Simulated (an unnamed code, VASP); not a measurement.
# Al16B16O47 (V_O hop (2.4 A)): VASP beside the unnamed code

Wanted: the spread between two codes on one cell, functional and k mesh. The cell is taken from a series of runs on this material, whose earlier steps may have relaxed, scaled, displaced or heated it; both programs get it as it stands.

Program: the unnamed code. Level of theory: plane waves, with VASP 6.6.1 beside it; PBEsol and r2SCAN. Results are calculated unless marked as measured.

## 1. Set-up

The cell holds 79 atoms: 16 Al, 16 B and 47 O. Its edges and angles: a = 10.516 Å, b = 10.516 Å, c = 10.516 Å, α = 50.4°, β = 50.4°, γ = 50.4°. It derives from AlBO3 (AlBO3 (R-3c)). Nearest the centre at fractional (0.702, 0.548, 0.125): B29 at 0.63 Å, O79 at 1.12 Å, O46 at 2.02 Å, Al5 at 2.28 Å, Al10 at 2.30 Å, O57 at 2.40 Å, O58 at 2.44 Å, O71 at 2.47 Å.

## 2. The unnamed code: single point, PBEsol

The unnamed code runs on its default PAW (the set named soft_2) files.

With cell and atoms fixed, the geometry can't cause a difference; cores, projectors, grids and the points listed under the comparison can.

Input file input.yaml:

```yaml
crystal:
  lattice:
    - [4.47530425, 2.58381811, 9.15826506]
    - [-4.47530425, 2.58381811, 9.15826506]
    - [0.0, -5.16763623, 9.15826506]
  atoms:
    - { symbol: Al, position: [-0.00047421, 0.00033577, 0.00033293] }
    - { symbol: Al, position: [0.24975212, 0.25078852, 0.24916715] }
    - { symbol: B, position: [0.12555323, 0.12584255, 0.12366669] }
    - { symbol: B, position: [0.3748571, 0.37540394, 0.37457506] }
    - { symbol: O, position: [0.12512253, 0.47119096, 0.27914086] }
    - { symbol: O, position: [0.47029478, 0.27998344, 0.12459343] }
    - { symbol: O, position: [0.21937837, 0.3759069, 0.0289576] }
    - { symbol: O, position: [0.37505653, 0.02991461, 0.21991714] }
    - { symbol: O, position: [0.02931276, 0.22093518, 0.37469186] }
    - { symbol: O, position: [0.27912296, 0.12555684, 0.47023616] }
    - { symbol: Al, position: [-8.102e-05, 0.00064289, 0.49950534] }
    - { symbol: Al, position: [0.24985323, 0.25050241, 0.74944257] }
    - { symbol: B, position: [0.12462233, 0.12556527, 0.62473785] }
    - { symbol: B, position: [0.37386648, 0.37558345, 0.87427229] }
    - { symbol: O, position: [0.12089732, 0.47201607, 0.7813027] }
    - { symbol: O, position: [0.47151846, 0.28023025, 0.6225666] }
    - { symbol: O, position: [0.22040415, 0.37555537, 0.52922803] }
    - { symbol: O, position: [0.37465621, 0.03020914, 0.72005434] }
    - { symbol: O, position: [0.029306, 0.22083607, 0.87467144] }
    - { symbol: O, position: [0.27974837, 0.12562099, 0.96935214] }
    - { symbol: Al, position: [-0.00539959, 0.50230557, 0.00329285] }
    - { symbol: Al, position: [0.25397264, 0.74900159, 0.24812502] }
    - { symbol: B, position: [0.12462771, 0.62558033, 0.12473576] }
    - { symbol: B, position: [0.3747871, 0.87574619, 0.37450675] }
    - { symbol: O, position: [0.12679812, 0.97091421, 0.27785251] }
    - { symbol: O, position: [0.48013509, 0.77675492, 0.11909883] }
    - { symbol: O, position: [0.22065061, 0.87549335, 0.02940454] }
    - { symbol: O, position: [0.37478513, 0.52958686, 0.22013467] }
    - { symbol: O, position: [0.02987824, 0.72141573, 0.37496576] }
    - { symbol: O, position: [0.27832261, 0.62556833, 0.47104962] }
    - { symbol: Al, position: [4.786e-05, 0.50125435, 0.4991885] }
    - { symbol: Al, position: [0.25018028, 0.7498882, 0.74930504] }
    - { symbol: B, position: [0.12322505, 0.62556942, 0.62614737] }
    - { symbol: B, position: [0.37392187, 0.87574014, 0.87427952] }
    - { symbol: O, position: [0.12465122, 0.97093097, 0.77921716] }
    - { symbol: O, position: [0.47021463, 0.77994488, 0.62423571] }
    - { symbol: O, position: [0.22013375, 0.87558116, 0.528959] }
    - { symbol: O, position: [0.37441756, 0.52972742, 0.71946781] }
    - { symbol: O, position: [0.02825873, 0.72077224, 0.87487297] }
    - { symbol: O, position: [0.27875388, 0.62539336, 0.9700843] }
    - { symbol: Al, position: [0.50063868, -0.00088277, -0.00029721] }
    - { symbol: Al, position: [0.74966397, 0.25201729, 0.24872273] }
    - { symbol: B, position: [0.6246504, 0.12557228, 0.12470927] }
    - { symbol: B, position: [0.87508785, 0.37540088, 0.37542621] }
    - { symbol: O, position: [0.9702325, 0.28032689, 0.12424437] }
    - { symbol: O, position: [0.72053172, 0.37684521, 0.02831244] }
    - { symbol: O, position: [0.87458867, 0.03017006, 0.22071716] }
    - { symbol: O, position: [0.52944331, 0.2212311, 0.37429635] }
    - { symbol: O, position: [0.7800135, 0.12551875, 0.46962472] }
    - { symbol: Al, position: [0.50018833, 0.00035289, 0.49962008] }
    - { symbol: Al, position: [0.74903952, 0.25080631, 0.74982216] }
    - { symbol: B, position: [0.62569244, 0.12528999, 0.62381628] }
    - { symbol: B, position: [0.87520276, 0.37541547, 0.87466146] }
    - { symbol: O, position: [0.62449913, 0.47099649, 0.77906345] }
    - { symbol: O, position: [0.97015073, 0.2801962, 0.62470757] }
    - { symbol: O, position: [0.71997022, 0.37564664, 0.52869959] }
    - { symbol: O, position: [0.8747104, 0.03029393, 0.72006281] }
    - { symbol: O, position: [0.5286707, 0.22097538, 0.87476847] }
    - { symbol: O, position: [0.779012, 0.12557596, 0.97034785] }
    - { symbol: Al, position: [0.49923895, 0.50034186, -0.00021442] }
    - { symbol: Al, position: [0.74958043, 0.75080427, 0.25011435] }
    - { symbol: B, position: [0.64249932, 0.62559531, 0.10682524] }
    - { symbol: B, position: [0.87506985, 0.87556039, 0.37552342] }
    - { symbol: O, position: [0.62476188, 0.97116133, 0.2790553] }
    - { symbol: O, position: [0.97030184, 0.78014754, 0.12486333] }
    - { symbol: O, position: [0.72105693, 0.8742945, 0.02882907] }
    - { symbol: O, position: [0.87590838, 0.53043261, 0.22174822] }
    - { symbol: O, position: [0.5292256, 0.72156768, 0.37456932] }
    - { symbol: O, position: [0.77926394, 0.62573166, 0.47060252] }
    - { symbol: Al, position: [0.50126181, 0.50214867, 0.49535306] }
    - { symbol: Al, position: [0.74607996, 0.74879393, 0.75479177] }
    - { symbol: B, position: [0.62462866, 0.62555702, 0.624731] }
    - { symbol: B, position: [0.87471231, 0.87571747, 0.87416413] }
    - { symbol: O, position: [0.62511821, 0.97081435, 0.77913376] }
    - { symbol: O, position: [0.96807414, 0.77912976, 0.62846608] }
    - { symbol: O, position: [0.72038447, 0.87522799, 0.53000573] }
    - { symbol: O, position: [0.87450034, 0.5303573, 0.72110454] }
    - { symbol: O, position: [0.52759376, 0.72070545, 0.87345371] }
    - { symbol: O, position: [0.63029081, 0.47442233, 1.26917576] }
basis:
  ecutwfc: 420
  xc_grid: 2
hamiltonian:
  xc: pbesol
kpoints:
  mp_grid: { grid: [2, 2, 2], shift: [0.5, 0.5, 0.5] }
scf:
  occupations: { method: fixed }
  max_iter: 150
output:
  forces: true
  eigenvalues: true
checkpoint:
  write: "../q0.end.mesh.run"
  compress: false
  write_wavefunctions: false
  write_every: 100000
```

Run with:

```
$ dft run input.yaml --threads 4 --pin off --max-ram 14131MiB --backend cpu --events-out ev --progress --plain --runs-dir out
```

Numbers of over 12 decimals in the logs are rounded to 6 here.

The program printed:

```text
Engine: dft, x86_64-unknown-linux-gnu
Pseudopotentials: kind: paw
Pseudopotential: Al, paw, valence charge 3, recommended cutoff 420 eV (normal), Al.paw
Pseudopotential: B, paw, valence charge 3, recommended cutoff 420 eV (normal), B.paw
Pseudopotential: O, paw, valence charge 6, recommended cutoff 420 eV (normal), O.paw
Functional definition: PBEsol
  exchange = pbesol_x
  correlation = pbesol_c
Crystal: 79 atoms, lattice volume = 635.403 Å³
Basis set: ecut = 420 eV, 12439 PW (Γ), exchange–correlation on 144×144×144 points (8 copies of the dense FFT grid, shifted against one another)
Bands: 268, of which v1, the nominal top of the filled ones, is band 189 counted from 1 (188 counted from 0)
Symmetry: 1 space group operations
Space group: P1 (ITA 1), of the structure as read, at distance tolerance 8.6e-5 Å
k-points: 4 of 8 (time reversal used)
Non-local potential: Al, projectors of the file, l = 0: 2, l = 1: 2, l = 2: 1
Non-local potential: B, projectors of the file, l = 0: 2, l = 1: 2, l = 2: 1
Non-local potential: O, projectors of the file, l = 0: 2, l = 1: 2, l = 2: 1
PAW form: soft (Blöchl's): semilocal exchange-correlation on the pseudo side does not see the compensation charge
PAW frozen core: Al, regenerated for the run's functional, and the local potential with it (the file was generated under x = pbe(κ = 0.804, μ = 0.219515), c = pbe(β = 0.066725))
PAW frozen core: B, regenerated for the run's functional, and the local potential with it (the file was generated under x = pbe(κ = 0.804, μ = 0.219515), c = pbe(β = 0.066725))
PAW frozen core: O, regenerated for the run's functional, and the local potential with it (the file was generated under x = pbe(κ = 0.804, μ = 0.219515), c = pbe(β = 0.066725))
PAW one-centre angular grid: Al, 110 points (default); XC on 64 Gauss nodes
PAW one-centre angular grid: B, 110 points (default); XC on 64 Gauss nodes
PAW one-centre angular grid: O, 110 points (default); XC on 64 Gauss nodes
Initial density: superposition of atomic densities (neutral atoms: chi_scale 0, normalization atom), corrected by the library's trained network
Initial wavefunctions: pseudopotential atomic-orbital guess
Functional: x = pbesol(κ = 0.804, μ = 0.123457), c = pbesol(β = 0.046)
SCF iter   1: F=—  HF=-37291.177008 eV  |F-HF|=—  |Δ(HF+E_count)|=         —  Δρ=1.47e-2  dr2=1.04e0  ethr=1.77e-3  ⟨swp⟩=5.0  Hψ=3649  notcnv=0  defer=301
preconditioner: auto → Resta (q_TF=auto, 2.502 Å⁻¹)  ε∞=3.7  [insulator: Δε(μ)=3.719 eV  Ē_g=17.573 eV  n_scr=180 (ndim 8)  ℏωp=28.6 eV  f_vac=0.000  ε∞_Penn≈3.7]
SCF iter   2: F=—  HF=-37290.867401 eV  |F-HF|=—  |Δ(HF+E_count)|=   3.10e-1  Δρ=2.34e-3  dr2=3.56e-2  ethr=2.76e-4  ⟨swp⟩=2.0  Hψ=1725  notcnv=0  defer=307
SCF iter   3: F=—  HF=-37290.863715 eV  |F-HF|=—  |Δ(HF+E_count)|=   3.69e-3  Δρ=1.22e-3  dr2=9.23e-3  ethr=9.43e-6  ⟨swp⟩=3.0  Hψ=1332  notcnv=0  defer=112
automatic band count: iteration 3 solves 219 bands in place of 268: the levels show a gap, and the empty bands left out lie too high to hold charge; the band table lists the bands solved (type scf.n_extra_bands for more)
SCF iter   4: F=—  HF=-37290.862561 eV  |F-HF|=—  |Δ(HF+E_count)|=   1.15e-3  Δρ=1.90e-4  dr2=2.18e-4  ethr=2.44e-6  ⟨swp⟩=3.0  Hψ=1360  notcnv=0  defer=112
SCF iter   5: F=—  HF=-37290.862554 eV  |F-HF|=—  |Δ(HF+E_count)|=   7.31e-6  Δρ=1.09e-4  dr2=5.35e-5  ethr=5.77e-8  ⟨swp⟩=2.0  Hψ=1532  notcnv=0  defer=112
SCF iter   6: F=—  HF=-37290.862196 eV  |F-HF|=—  |Δ(HF+E_count)|=   3.58e-4  Δρ=2.60e-5  dr2=3.35e-6  ethr=1.42e-8  ⟨swp⟩=2.0  Hψ=1595  notcnv=0  defer=108
SCF iter   7: F=—  HF=-37290.862196 eV  |F-HF|=—  |Δ(HF+E_count)|=   3.19e-7  Δρ=5.01e-6  dr2=1.46e-7  ethr=8.87e-10  ⟨swp⟩=2.0  Hψ=1305  notcnv=0  defer=108
SCF iter   8: F=-37290.862196 eV  HF=-37290.862196 eV  |F-HF|=2.85e-8  |Δ(HF+E_count)|=   6.45e-9  Δρ=2.93e-6  dr2=3.74e-8  ethr=2.65e-11  ⟨swp⟩=14.8  Hψ=4368  notcnv=0
SCF 1 converged in 8 iterations: F = -37290.862196 eV  dr2 = 3.74e-8
  greatest PAW one-centre occupation: 0.861 electrons in one spin orbital (limit 2), on the O atom at site 77 (counted from 0), in its partial waves of l = 0
SCF converged after 8 iterations
Free energy (F): -37290.862196 eV
Harris-Foulkes:  -37290.862196 eV  (|F-HF|=2.85e-8)
Internal energy: -37290.862196 eV  (E = F + TS)
E sigma→0 (E₀):  -37290.862196 eV
Fermi energy:    8.742266 eV
--- Per-component energies (eV) ---
  E_band       = -67.474589
  E_kinetic    = 9550.785187
  E_local      = -16564.178037  (includes V_loc(G=0)·N_el)
  E_nonlocal   = 2611.487944
  E_hartree    = 5833.391429
  E_xc         = -4593.849923
  E_vxc        = -5509.413144  (∫ρ·V_xc dr)
  E_paw        = -15680.407254  (= ΣΔE_a)
  E_vpaw       = -1823.058534  (= ΣTr[D̂ρ^β])
  E_aug_tail   = 0.119652  (compensation charges beyond the density's cutoff)
[...]
atom  71  Al     0.00637873    -0.02387799     0.02936629
  atom  72  B      0.00009305    -0.00294068    -0.00096079
  atom  73  B     -0.00510223    -0.00186947    -0.00251393
  atom  74  O      0.00295864     0.05333596    -0.00683105
  atom  75  O     -0.02835510     0.02049141    -0.00530876
  atom  76  O      0.01271866     0.02150406    -0.00335385
  atom  77  O      0.00854572    -0.01845671     0.00037833
  atom  78  O     -0.02451178     0.00356314     0.00176292
  atom  79  O     -0.00188598    -0.02768050    -0.00111344
  max |Σ_I F_I| component: 4.84e-5 eV/Å
--- Band table (eV) ---
  k-point 0: bands = [... 185 lower, 6.8026, 6.9820, 6.9881, 8.6037, 12.4797, 13.0297, 13.0548, 13.5891, ... 26 higher]
  k-point 1: bands = [... 185 lower, 6.7434, 6.8104, 6.8983, 8.7423, 12.4453, 13.3070, 13.3951, 13.5085, ... 26 higher]
  k-point 2: bands = [... 185 lower, 6.7390, 6.8068, 6.8988, 8.7157, 12.4832, 13.3271, 13.4062, 13.4662, ... 26 higher]
  k-point 3: bands = [... 185 lower, 6.7433, 6.8103, 6.8983, 8.7422, 12.4453, 13.3069, 13.3951, 13.5087, ... 26 higher]
```

The job ended after 13 s (4 threads of Intel Xeon Platinum 8559C (Emerald Rapids), shared host; peak memory 3.3 GiB).

In the SCF lines HF is the Harris–Foulkes energy and dr2 the Hartree energy of the density residual, in eV; the loop may stop once dr2 is under the threshold and the program's other checks hold. Hψ counts applications of the Hamiltonian.

## 3. VASP: single point, PBEsol

The same cell, functional and mesh now go to VASP, with its own data sets.

Lines of VASP's logs that name or quote its potential files are left out.

Input file INCAR:

```
SYSTEM = Al16B16O47
PREC = Accurate
ENCUT = 520
EDIFF = 1E-06
NELM = 120
ISMEAR = 0
SIGMA = 0.01
LREAL = Auto
ALGO = Normal
GGA = PS
NBANDS = 248
LORBIT = 11
LWAVE = .FALSE.
LCHARG = .FALSE.
ISIF = 2
ISYM = 0
LASPH = .TRUE.
GGA_COMPAT = .FALSE.
EFERMI = MIDGAP
KPAR = 4
```

Input file POSCAR:

```
Al16B16O47
1.0
    4.4753042488      2.5838181127      9.1582650590
   -4.4753042488      2.5838181127      9.1582650590
    0.0000000000     -5.1676362255      9.1582650590
Al B O
16 16 47
Direct
    0.9995257904      0.0003357722      0.0003329252
    0.2497521199      0.2507885229      0.2491671517
    0.9999189832      0.0006428858      0.4995053428
    0.2498532287      0.2505024090      0.7494425692
    0.9946004069      0.5023055713      0.0032928501
    0.2539726438      0.7490015874      0.2481250241
    0.0000478599      0.5012543465      0.4991884994
    0.2501802796      0.7498882046      0.7493050436
    0.5006386791      0.9991172275      0.9997027947
    0.7496639716      0.2520172869      0.2487227257
    0.5001883278      0.0003528917      0.4996200806
    0.7490395206      0.2508063147      0.7498221638
    0.4992389534      0.5003418564      0.9997855781
    0.7495804283      0.7508042748      0.2501143462
    0.5012618137      0.5021486657      0.4953530601
    0.7460799598      0.7487939307      0.7547917692
    0.1255532283      0.1258425546      0.1236666916
    0.3748570990      0.3754039356      0.3745750587
    0.1246223341      0.1255652676      0.6247378482
    0.3738664782      0.3755834459      0.8742722874
    0.1246277087      0.6255803304      0.1247357553
    0.3747871050      0.8757461892      0.3745067482
    0.1232250464      0.6255694200      0.6261473718
    0.3739218748      0.8757401441      0.8742795208
    0.6246503951      0.1255722763      0.1247092709
    0.8750878530      0.3754008786      0.3754262145
    0.6256924438      0.1252899933      0.6238162833
    0.8752027581      0.3754154682      0.8746614620
    0.6424993196      0.6255953107      0.1068252400
    0.8750698452      0.8755603891      0.3755234230
    0.6246286591      0.6255570195      0.6247310002
    0.8747123060      0.8757174714      0.8741641287
    0.1251225337      0.4711909568      0.2791408557
    0.4702947806      0.2799834361      0.1245934319
    0.2193783662      0.3759068961      0.0289575963
    0.3750565339      0.0299146143      0.2199171358
    0.0293127602      0.2209351789      0.3746918587
    0.2791229629      0.1255568423      0.4702361581
    0.1208973241      0.4720160651      0.7813027003
    0.4715184615      0.2802302493      0.6225665972
    0.2204041461      0.3755553676      0.5292280294
    0.3746562055      0.0302091372      0.7200543376
    0.0293059980      0.2208360685      0.8746714425
    0.2797483720      0.1256209935      0.9693521423
    0.1267981180      0.9709142085      0.2778525064
    0.4801350870      0.7767549200      0.1190988271
    0.2206506133      0.8754933510      0.0294045436
    0.3747851268      0.5295868612      0.2201346651
    0.0298782390      0.7214157279      0.3749657594
    0.2783226130      0.6255683290      0.4710496157
    0.1246512230      0.9709309666      0.7792171570
    0.4702146280      0.7799448783      0.6242357103
    0.2201337480      0.8755811576      0.5289590022
    0.3744175585      0.5297274243      0.7194678084
    0.0282587253      0.7207722431      0.8748729694
    0.2787538840      0.6253933594      0.9700843009
    0.9702324956      0.2803268898      0.1242443747
    0.7205317219      0.3768452118      0.0283124438
    0.8745886658      0.0301700621      0.2207171563
    0.5294433089      0.2212310997      0.3742963483
    0.7800134986      0.1255187509      0.4696247206
    0.6244991258      0.4709964918      0.7790634450
    0.9701507343      0.2801962000      0.6247075717
    0.7199702173      0.3756466408      0.5286995890
    0.8747104024      0.0302939254      0.7200628129
    0.5286706952      0.2209753817      0.8747684681
    0.7790120028      0.1255759641      0.9703478489
    0.6247618841      0.9711613302      0.2790553050
    0.9703018411      0.7801475423      0.1248633301
    0.7210569317      0.8742944956      0.0288290655
    0.8759083775      0.5304326124      0.2217482180
    0.5292255982      0.7215676809      0.3745693174
    0.7792639402      0.6257316591      0.4706025235
    0.6251182088      0.9708143472      0.7791337624
    0.9680741423      0.7791297599      0.6284660811
    0.7203844747      0.8752279909      0.5300057271
    0.8745003406      0.5303573042      0.7211045417
    0.5275937561      0.7207054545      0.8734537129
    0.6302908065      0.4744223336      0.2691757588
```

Input file KPOINTS:

```
Points of the shifted mesh
8
Reciprocal
 0.2500000000  0.2500000000  0.2500000000 1
 0.2500000000  0.2500000000  0.7500000000 1
 0.2500000000  0.7500000000  0.2500000000 1
 0.2500000000  0.7500000000  0.7500000000 1
 0.7500000000  0.2500000000  0.2500000000 1
 0.7500000000  0.2500000000  0.7500000000 1
 0.7500000000  0.7500000000  0.2500000000 1
 0.7500000000  0.7500000000  0.7500000000 1
```

Potentials, in the order of the species: Al, B and O (PBE family, release 64).

Run with:

```
$ mpirun -np 8 vasp_std
```

The program printed:

```text
[banner, memory and clock lines left out]
running    8 mpi-ranks, on    1 nodes
[...]
|                                                                             |
|           W    W    AA    RRRRR   N    N  II  N    N   GGGG   !!!           |
|           W    W   A  A   R    R  NN   N  II  NN   N  G    G  !!!           |
|           W    W  A    A  R    R  N N  N  II  N N  N  G       !!!           |
|           W WW W  AAAAAA  RRRRR   N  N N  II  N  N N  G  GGG   !            |
|           WW  WW  A    A  R   R   N   NN  II  N   NN  G    G                |
|           W    W  A    A  R    R  N    N  II  N    N   GGGG   !!!           |
|                                                                             |
|     For optimal performance we recommend to set                             |
|       NCORE = 2 up to number-of-cores-per-socket                            |
|     NCORE specifies how many cores store one orbital (NPAR=cpu/NCORE).      |
|     This setting can greatly improve the performance of VASP for DFT.       |
[...]
|                                                                             |
|     You enforced a specific xc type in the INCAR file but a different       |
|     [... a line on the potential file left out ...]
|     I HOPE YOU KNOW WHAT YOU ARE DOING!                                     |
|                                                                             |

 LDA part: xc-table for (Slater+PW92), standard interpolation
 POSCAR, INCAR and KPOINTS ok, starting setup
[...]
entering main loop
       N       E                     dE             d eps       ncg     rms          rms(c)
DAV:   1     0.201557815267E+04    0.20156E+04   -0.20608E+05  3976   0.147E+03
DAV:   2    -0.543851094929E+03   -0.25594E+04   -0.24734E+04  4672   0.334E+02
DAV:   3    -0.689436044301E+03   -0.14558E+03   -0.14455E+03  4720   0.814E+01
DAV:   4    -0.691111046880E+03   -0.16750E+01   -0.16708E+01  4736   0.947E+00
[...]
DAV:  13    -0.638707195713E+03    0.20254E-04   -0.22134E-04  4592   0.425E-02    0.128E-02
DAV:  14    -0.638707195549E+03    0.16406E-06   -0.25899E-05  4520   0.132E-02    0.828E-03
DAV:  15    -0.638707195523E+03    0.26357E-07   -0.48978E-06  4144   0.575E-03
   1 F= -.63870720E+03 E0= -.63870720E+03  d E =0.000000E+00
```

Parts of OUTCAR (step 3):

```text
  FREE ENERGIE OF THE ION-ELECTRON SYSTEM (eV)
  ---------------------------------------------------
  free  energy   TOTEN  =      -638.7071955226 eV

  energy  without entropy=     -638.7071955226  energy(sigma->0) =     -638.70719552

[... 1 further part left out ...]
```

The run ends at a pressure of -0.63 GPa, with forces up to 0.19 eV/Å.

(Continued in part 2 of 3.)

[Lines on the potential files, build, host, timing and source positions are cut from VASP's logs without a mark.]

[Logs are printed without paths, hosts, clocks, repeated set-up lines and the standing remarks that a program may print on its own settings, such as how far it seeks lower states.]

[Hosts, paths, dates, database ids (printed as entryN), source tags and the programs' standing remarks are cut or masked in the printed files.]

[VASP runs that did not converge can be left out without a line of their own.]
